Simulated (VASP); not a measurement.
# SrO: pressure against volume scale, fitted and tested on a withheld row

The database entry behind the starting cell differs from later determinations by our own check (about 0.5 % short), so it need not match the best structure at ambient conditions.

System: SrO, 1 Sr and 1 O in the cell, space group Fm-3m. From the study “Quasi-harmonic expansion of SrO”.

Method: PBEsol; plane waves and PAW (Sr_sv, O) (VASP 6.6.1). Settings shared by all rows: PAW datasets (Sr_sv, O), PAW release PBE 64, 11×11×11 k-mesh, ENCUT 520 eV, ISMEAR 0, SIGMA 0.05 eV. Phonon-phonon terms beyond the change with volume are left out, and the supercell is small, so the curves are least sure at high temperature.

The table, with one value held back:

| volume scale | pressure (GPa) |
| --- | --- |
| 0.98 | 1.986 |
| 1 | 0.000 |
| 1.02 | -1.777 |
| 1.04 | -3.366 |
| 1.06 | ? |
| 1.08 | -6.060 |

Choose a law, fit it, and give the withheld pressure (volume scale = 1.06).

**Law.** The bulk modulus is B = −dP/d ln V, and it changes with volume, so the pressure is fitted as a parabola in u = ln(V/1.04). In symbols, P = c0 + c1 u + c2 u², with pressure in GPa.

**Fit.** Least squares on 5 rows gives c0 = -3.37297, c1 = -78.5147 and c2 = 195.234.

| volume scale | u | computed | fit | computed − fit |
| --- | --- | --- | --- | --- |
| 0.98 | -0.059423 | 1.986 | 1.9820 | 0.0040 |
| 1 | -0.039221 | 0.000 | 0.0068 | -0.0068 |
| 1.02 | -0.019418 | -1.777 | -1.7747 | -0.0023 |
| 1.04 | 0 | -3.366 | -3.3730 | 0.0070 |
| 1.08 | 0.03774 | -6.060 | -6.0581 | -0.0019 |

At V = 1.04, where u = 0, the slope gives B = −dP/d ln V = 78.5 GPa. The fit crosses zero pressure at u = -0.0391, V = 1.

**Prediction.** At volume scale = 1.06, u = 0.019048, so the law predicts -4.7977 GPa. The computed value is -4.788 GPa, 0.0097 above the prediction (0.2 % of it). The row lies between fitted rows, so this is an interpolation. The miss is 2 times the rms residual of the fit, 0.0049.

Measured cost of this study's runs, whether or not they are used above (VASP, cell relaxation, PBEsol, SrO, 2 atoms, k-mesh 11×11×11, cutoff 520 eV): 6 runs, 3.8 to 4.2 s each, on 12 MPI ranks of AMD EPYC 9R45 (Zen 5), shared host.

[Hosts, paths, dates, database ids (printed as entryN), source tags and the programs' standing remarks are cut or masked in the printed files.]

[In band tables of VASP the shares of atoms and orbitals are scaled to a sum of 1 inside the atoms' spheres.]
